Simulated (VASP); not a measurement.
# Sc3F in VASP: relaxation of the atoms with PBEsol

Aim: the relaxation of the atoms of Sc3F with PBEsol.

Program: VASP 6.6.1. These are calculated values, not measurements. Logs are shortened: lines on timing, memory, paths and dates and some standing lists are left out, and cuts for length are marked.

## 1. The cell of the first run

The cell holds a slab with vacuum, 4 atoms: a = 3.219 Å, b = 3.219 Å, c = 24.256 Å, α = 90.00°, β = 90.00°, γ = 120.00°.

## 2. Relaxation of the atoms, PBEsol

File INCAR:

```
ALGO = Normal
DIPOL = 0.5 0.5 0.496
EDIFF = 1E-6
EDIFFG = -0.03
ENCUT = 520
GGA = PS
IBRION = 2
IDIPOL = 3
ISIF = 2
ISMEAR = 0
LASPH = T
LCHARG = F
LDIPOL = T
LREAL = F
LWAVE = F
NELM = 60
NSW = 90
PREC = Accurate
SIGMA = 0.1
```

File KPOINTS:

```
k-points
0
Gamma
  9 9 1
```

File POSCAR:

```
Sc3F
1.0
    3.2186815821      0.0000000000      0.0000000000
   -1.6093407911      2.7874600168      0.0000000000
    0.0000000000      0.0000000000     24.2560850138
Sc F
3 1
Selective dynamics
Direct
    0.6666666667      0.3333333333      0.3504275317  F F F
    0.3333333333      0.6666666667      0.4557152779  T T T
    0.0000000000      0.0000000000      0.5608268436  T T T
    0.3333333333      0.6666666667      0.6152461779  T T T
```

Potentials or basis: VASP PAW PBE potentials, release 64 (Sc_sv, F).

Launch:

```sh
cat potpaw_PBE.64/Sc_sv/POTCAR potpaw_PBE.64/F/POTCAR > POTCAR
mpirun -np 1 vasp_std > vasp.out
```

OUTCAR:

```text
EDIFF = 1E-6
   EDIFFG = -0.03
   ENCUT = 520
   GGA = PS
   IBRION = 2
   ISIF = 2
   ISMEAR = 0
   LASPH = T
   LREAL = F
   NELM = 60
   NSW = 90
   PREC = Accurate

 ion  position               nearest neighbor table
   1  0.667  0.333  0.350-   2 3.16   2 3.16   2 3.16
   2  0.333  0.667  0.456-   3 3.15   3 3.15   3 3.15   1 3.16   1 3.16   1 3.16
   3  0.000  0.000  0.561-   4 2.28   4 2.28   4 2.28   2 3.15   2 3.15   2 3.15
   4  0.333  0.667  0.615-   3 2.28   3 2.28   3 2.28

  LATTYP: Found a hexagonal cell.
 ALAT       =     3.2186815821
 C/A-ratio  =     7.5360312585

  Lattice vectors:

 A1 = (   3.2186815821,   0.0000000000,   0.0000000000)
 A2 = (  -1.6093407911,   2.7874600168,   0.0000000000)
 A3 = (   0.0000000000,   0.0000000000,  24.2560850138)

Analysis of symmetry for initial positions (statically):
=====================================================================
 Subroutine PRICEL returns:
 Original cell was already a primitive cell.

 Routine SETGRP: Setting up the symmetry group for a
 hexagonal supercell.

 Subroutine GETGRP returns: Found  6 space group operations
 (whereof  6 operations were pure point group operations)
 out of a pool of 24 trial point group operations.

The static configuration has the point symmetry C_3v.

Analysis of symmetry for dynamics (positions and initial velocities):
=====================================================================
 Subroutine PRICEL returns:
 Original cell was already a primitive cell.

 Routine SETGRP: Setting up the symmetry group for a
 hexagonal supercell.

 Subroutine GETGRP returns: Found  6 space group operations
 (whereof  6 operations were pure point group operations)
 out of a pool of 24 trial point group operations.

The dynamic configuration has the point symmetry C_3v.

Analysis of constrained symmetry for selective dynamics:
=====================================================================
 Subroutine PRICEL returns:
 Original cell was already a primitive cell.

 Routine SETGRP: Setting up the symmetry group for a
 hexagonal supercell.

 Subroutine GETGRP returns: Found  6 space group operations
 (whereof  6 operations were pure point group operations)
 out of a pool of 24 trial point group operations.

The constrained configuration has the point symmetry C_3v.

 Subroutine INISYM returns: Found  6 space group operations
 (whereof  6 operations are pure point group operations),
 and found     1 'primitive' translations

----------------------------------------------------------------------------------------

                                     Primitive cell

  volume of cell :     217.6243

  direct lattice vectors                    reciprocal lattice vectors
     3.218681582  0.000000000  0.000000000     0.310686216  0.179374770  0.000000000
    -1.609340791  2.787460017  0.000000000     0.000000000  0.358749540  0.000000000
     0.000000000  0.000000000 24.256085014     0.000000000  0.000000000  0.041226768

  length of vectors
     3.218681582  3.218681582 24.256085014     0.358749540  0.358749540  0.041226768

  position of ions in fractional coordinates (direct lattice)
     0.666666667  0.333333333  0.350427532
     0.333333333  0.666666667  0.455715278
     0.000000000  0.000000000  0.560826844
     0.333333333  0.666666667  0.615246178

  ion indices of the primitive-cell ions
   primitive index   ion index
                 1           1
                 2           2
                 3           3
                 4           4

----------------------------------------------------------------------------------------

 KPOINTS: k-points

Automatic generation of k-mesh.
 Grid dimensions read from file:
 generate k-points for:    9    9    1

 Generating k-lattice:

  Cartesian coordinates                     Fractional coordinates (reciprocal lattice)
     0.034520691  0.019930530  0.000000000     0.111111111  0.000000000  0.000000000
     0.000000000  0.039861060  0.000000000     0.000000000  0.111111111  0.000000000
     0.000000000  0.000000000  0.041226768     0.000000000  0.000000000  1.000000000

  Length of vectors
     0.039861060  0.039861060  0.041226768

  Shift w.r.t. Gamma in fractional coordinates (k-lattice)
     0.000000000  0.000000000  0.000000000

 Subroutine IBZKPT returns following result:
 ===========================================

 Found     12 irreducible k-points:

 Following reciprocal coordinates:
            Coordinates               Weight
  0.000000  0.000000  0.000000      1.000000
  0.111111 -0.000000  0.000000      6.000000
  0.222222 -0.000000  0.000000      6.000000
  0.333333 -0.000000  0.000000      6.000000
  0.444444 -0.000000  0.000000      6.000000
  0.111111  0.111111  0.000000      6.000000
  0.222222  0.111111  0.000000     12.000000
  0.333333  0.111111  0.000000     12.000000
  0.444444  0.111111  0.000000      6.000000
  0.222222  0.222222  0.000000      6.000000
  0.333333  0.222222  0.000000     12.000000
  0.333333  0.333333  0.000000      2.000000
   k-points           NKPTS =     12   k-points in BZ     NKDIM =     12   number of bands    NBANDS=     24
   number of dos      NEDOS =    301   number of ions     NIONS =      4
   total plane-waves  NPLWV = 103680
   dimension x,y,z NGX =    24 NGY =   24 NGZ =  180
   dimension x,y,z NGXF=    48 NGYF=   48 NGZF=  360
   ions per type =               3   1
   NGX,Y,Z   is equivalent  to a cutoff of  12.40, 12.40, 12.34 a.u.
   NGXF,Y,Z  is equivalent  to a cutoff of  24.79, 24.79, 24.67 a.u.
 SYSTEM =  unknown system
   PREC   = accura    normal or accurate (medium, high low for compatibility)
   ISTART =      0    job   : 0-new  1-cont  2-samecut
   ICHARG =      2    charge: 1-file 2-atom 10-const
   ISPIN  =      1    spin polarized calculation?
   LNONCOLLINEAR =      F non collinear calculations
   LSORBIT =      F    spin-orbit coupling
   LASPH  =      T    aspherical Exc in radial PAW
   ENCUT  =  520.0 eV  38.22 Ry    6.18 a.u.   5.98  5.98 45.10*2*pi/ulx,y,z
   NELM   =     60;   NELMIN=  2; NELMDL= -5     # of ELM steps
   EDIFF  = 0.1E-05   stopping-criterion for ELM
   LREAL  =      F    real-space projection
   EDIFFG = -.3E-01   stopping-criterion for IOM
   NSW    =     90    number of steps for IOM
   IBRION =      2    ionic relax: 0-MD 1-quasi-New 2-CG
   NFREE  =      1    steps in history (QN), initial steepest desc. (CG)
   ISIF   =      2    stress and relaxation
   ISYM   =      2    0-nonsym 1-usesym 2-fastsym
   POTIM  = 0.5000    time-step for ionic-motion
   TEBEG  =    0.0;   TEEND  =   0.0 temperature during run
   PSTRESS=    0.0 pullay stress
   NELECT =      40.0000    total number of electrons
   NUPDOWN=      -1.0000    fix difference up-down
   EMIN   =  10.00;   EMAX   =-10.00  energy-range for DOS
   EFERMI =   0.00;   METHOD = LEGACY
   ISMEAR =     0;   SIGMA  =   0.10  broadening in eV -4-tet -1-fermi 0-gaus
   EFERMI_NEDOS =   21; number of points for ismear=-14 and -15
   IALGO  =     38    algorithm
   IMIX   =      4    mixing-type and parameters
     AMIX     =   0.40;   BMIX     =  1.00
     AMIX_MAG =   1.60;   BMIX_MAG =  1.00
  volume/ion in A,a.u.               =      54.41       367.15
  Fermi-wavevector in a.u.,A,eV,Ry     =   0.930806  1.758968 11.788078  0.866399
  Thomas-Fermi vector in A             =   2.057233
   LORBIT       =      0    0 simple, 1 ext, 2 COOP (PROOUT), +10 PAW based schemes
   GGA     = PS    functional components
   LHFCALC =     F    Hartree Fock is set to
   AEXX    =    0.0000 exact exchange contribution
   IVDW    =     0    specifies the selected vdW correction
   LEPSILON=     F    determine dielectric tensor
   LRPA    =     F    only Hartree local field effects (RPA)
 conjugate gradient relaxation of ions
 non-spin polarized calculation
 Gauss-broadening in eV      SIGMA  =   0.10
  energy-cutoff  :      520.00
  volume of cell :      217.62
 maximum number of plane-waves:      5934
 NGX is ok and might be reduce to    24
   NGX = 11   NGY = 11   NGZ = 91

--------------------------------------- Ionic step        1  -------------------------------------------

 number of electron      40.0000003 magnetization

 Free energy of the ion-electron system (eV)
  ---------------------------------------------------
  ext. energy  EPLUGINS =         0.00000000
  ---------------------------------------------------
  free energy    TOTEN  =       -25.67456922 eV

  energy without entropy =      -25.63615674  energy(sigma->0) =      -25.65536298

------------------------ aborting loop because EDIFF is reached ----------------------------------------

  FORCE on cell =-STRESS in cart. coord.  units (eV):
  Direction    XX          YY          ZZ          XY          YZ          ZX
  --------------------------------------------------------------------------------------
  -------------------------------------------------------------------------------------
  Total       -1.2704625     -1.2704625     -1.1178276      0.0000000      0.0000000     -0.0000000
  in kB       -9.3533045     -9.3533045     -8.2295874      0.0000000      0.0000000     -0.0000000
  external PRESSURE =      -8.9787321 kB  Pullay stress =       0.0000000 kB
[... 57 lines left out ...]
  FREE ENERGIE OF THE ION-ELECTRON SYSTEM (eV)
  ---------------------------------------------------
  free  energy   TOTEN  =       -25.7740702877 eV

  energy  without entropy=      -25.7356871120  energy(sigma->0) =      -25.75487870

 dipolmoment           0.000000      0.000000     -0.010211 electrons x Angstroem

--------------------------------------- Ionic step        3  -------------------------------------------

 number of electron      40.0000002 magnetization

 dipolmoment           0.000000      0.000000      0.012557 electrons x Angstroem

 Free energy of the ion-electron system (eV)
  ---------------------------------------------------
  ext. energy  EPLUGINS =         0.00000000
  ---------------------------------------------------
  free energy    TOTEN  =       -25.77713475 eV

  energy without entropy =      -25.73869345  energy(sigma->0) =      -25.75791410

 E-fermi :  -0.8289     XC(G=0):  -4.2597

 val. band max:       -0.8709593663   @ k =   0.3333   0.3333   0.0000
 cond. band min:      -0.8267191479   @ k =   0.3333   0.1111   0.0000
 fundamental gap:      0.0442402184
 Fermi energy:        -0.8289258859

 k-point     1 :       0.0000    0.0000    0.0000
  band No.  band energies     occupation
      1     -50.7454      2.00000
      2     -50.2743      2.00000
      3     -49.7570      2.00000
      4     -29.7176      2.00000
      5     -29.2715      2.00000
      6     -29.2715      2.00000
[... 313 lines left out ...]
     23      -0.3258      0.00000
     24      -0.0810      0.00000

------------------------ aborting loop because EDIFF is reached ----------------------------------------

 vacuum level on the upper side and lower side of the slab       (xc-potential included)         0.115        -0.133

  FORCE on cell =-STRESS in cart. coord.  units (eV):
  Direction    XX          YY          ZZ          XY          YZ          ZX
  --------------------------------------------------------------------------------------
  -------------------------------------------------------------------------------------
  Total       -0.6270099     -0.6270099     -0.2801253      0.0000000      0.0000000     -0.0000000
  in kB       -4.6161258     -4.6161258     -2.0623176      0.0000000      0.0000000     -0.0000000
  external PRESSURE =      -3.7648564 kB  Pullay stress =       0.0000000 kB
[... 19 lines left out ...]
  FREE ENERGIE OF THE ION-ELECTRON SYSTEM (eV)
  ---------------------------------------------------
  free  energy   TOTEN  =       -25.7771347479 eV

  energy  without entropy=      -25.7386934522  energy(sigma->0) =      -25.75791410

 reached required accuracy - stopping structural energy minimisation

 vacuum level on the upper side and lower side of the slab         2.978         2.740
```

Run time: 4.3 min. Hardware: 1 thread of Intel Xeon (Emerald Rapids), shared host; peak memory 0.34 GiB.

Results:

```yaml
Free_energy: -25.7771 eV
Energy_gained_by_relaxing: 25.6 meV/atom
Ionic_steps: 3
Band_gap_on_the_k_mesh: zero (bands 20 and 21 overlap by 0.27 eV)
```

The path:
| step | energy change (eV) | largest force on free atoms (eV/Å) | pressure (GPa) |
| --- | --- | --- | --- |
| 1 | 0.0000 | 1.4272 | -0.90 |
| 2 | -0.0995 | 0.2326 | -0.48 |
| 3 | -0.1026 | 0.0187 | -0.38 |

Final structure:
```cif
data_structure
_symmetry_space_group_name_H-M 'P 1'
_symmetry_Int_Tables_number 1
_cell_length_a 3.2187
_cell_length_b 3.2187
_cell_length_c 24.2561
_cell_angle_alpha 90.000
_cell_angle_beta 90.000
_cell_angle_gamma 120.000
_cell_volume 217.62
loop_
_atom_site_label
_atom_site_type_symbol
_atom_site_fract_x
_atom_site_fract_y
_atom_site_fract_z
_atom_site_occupancy
Sc1 Sc 0.66667 0.33333 0.35043 1
Sc2 Sc 0.33333 0.66667 0.45494 1
Sc3 Sc 0.00000 0.00000 0.56426 1
F1 F 0.33333 0.66667 0.61243 1
```

Levels at points of the mesh, in eV from the Fermi level:
| k point | band 16 | band 17 | band 18 | band 19 | band 20 | band 21 | band 22 | band 23 | band 24 |
| --- | --- | --- | --- | --- | --- | --- | --- | --- | --- |
| (0.00, 0.00, 0.00) | -7.03 | -4.67 | -3.20 | -1.31 | 0.00 | 0.78 | 1.43 | 1.43 | 1.44 |

Caveat: the PAW data sets were made with another functional, which shifts forces and pressure a little.

The gap in the log of VASP goes by the Fermi energy; the results here count the filled bands.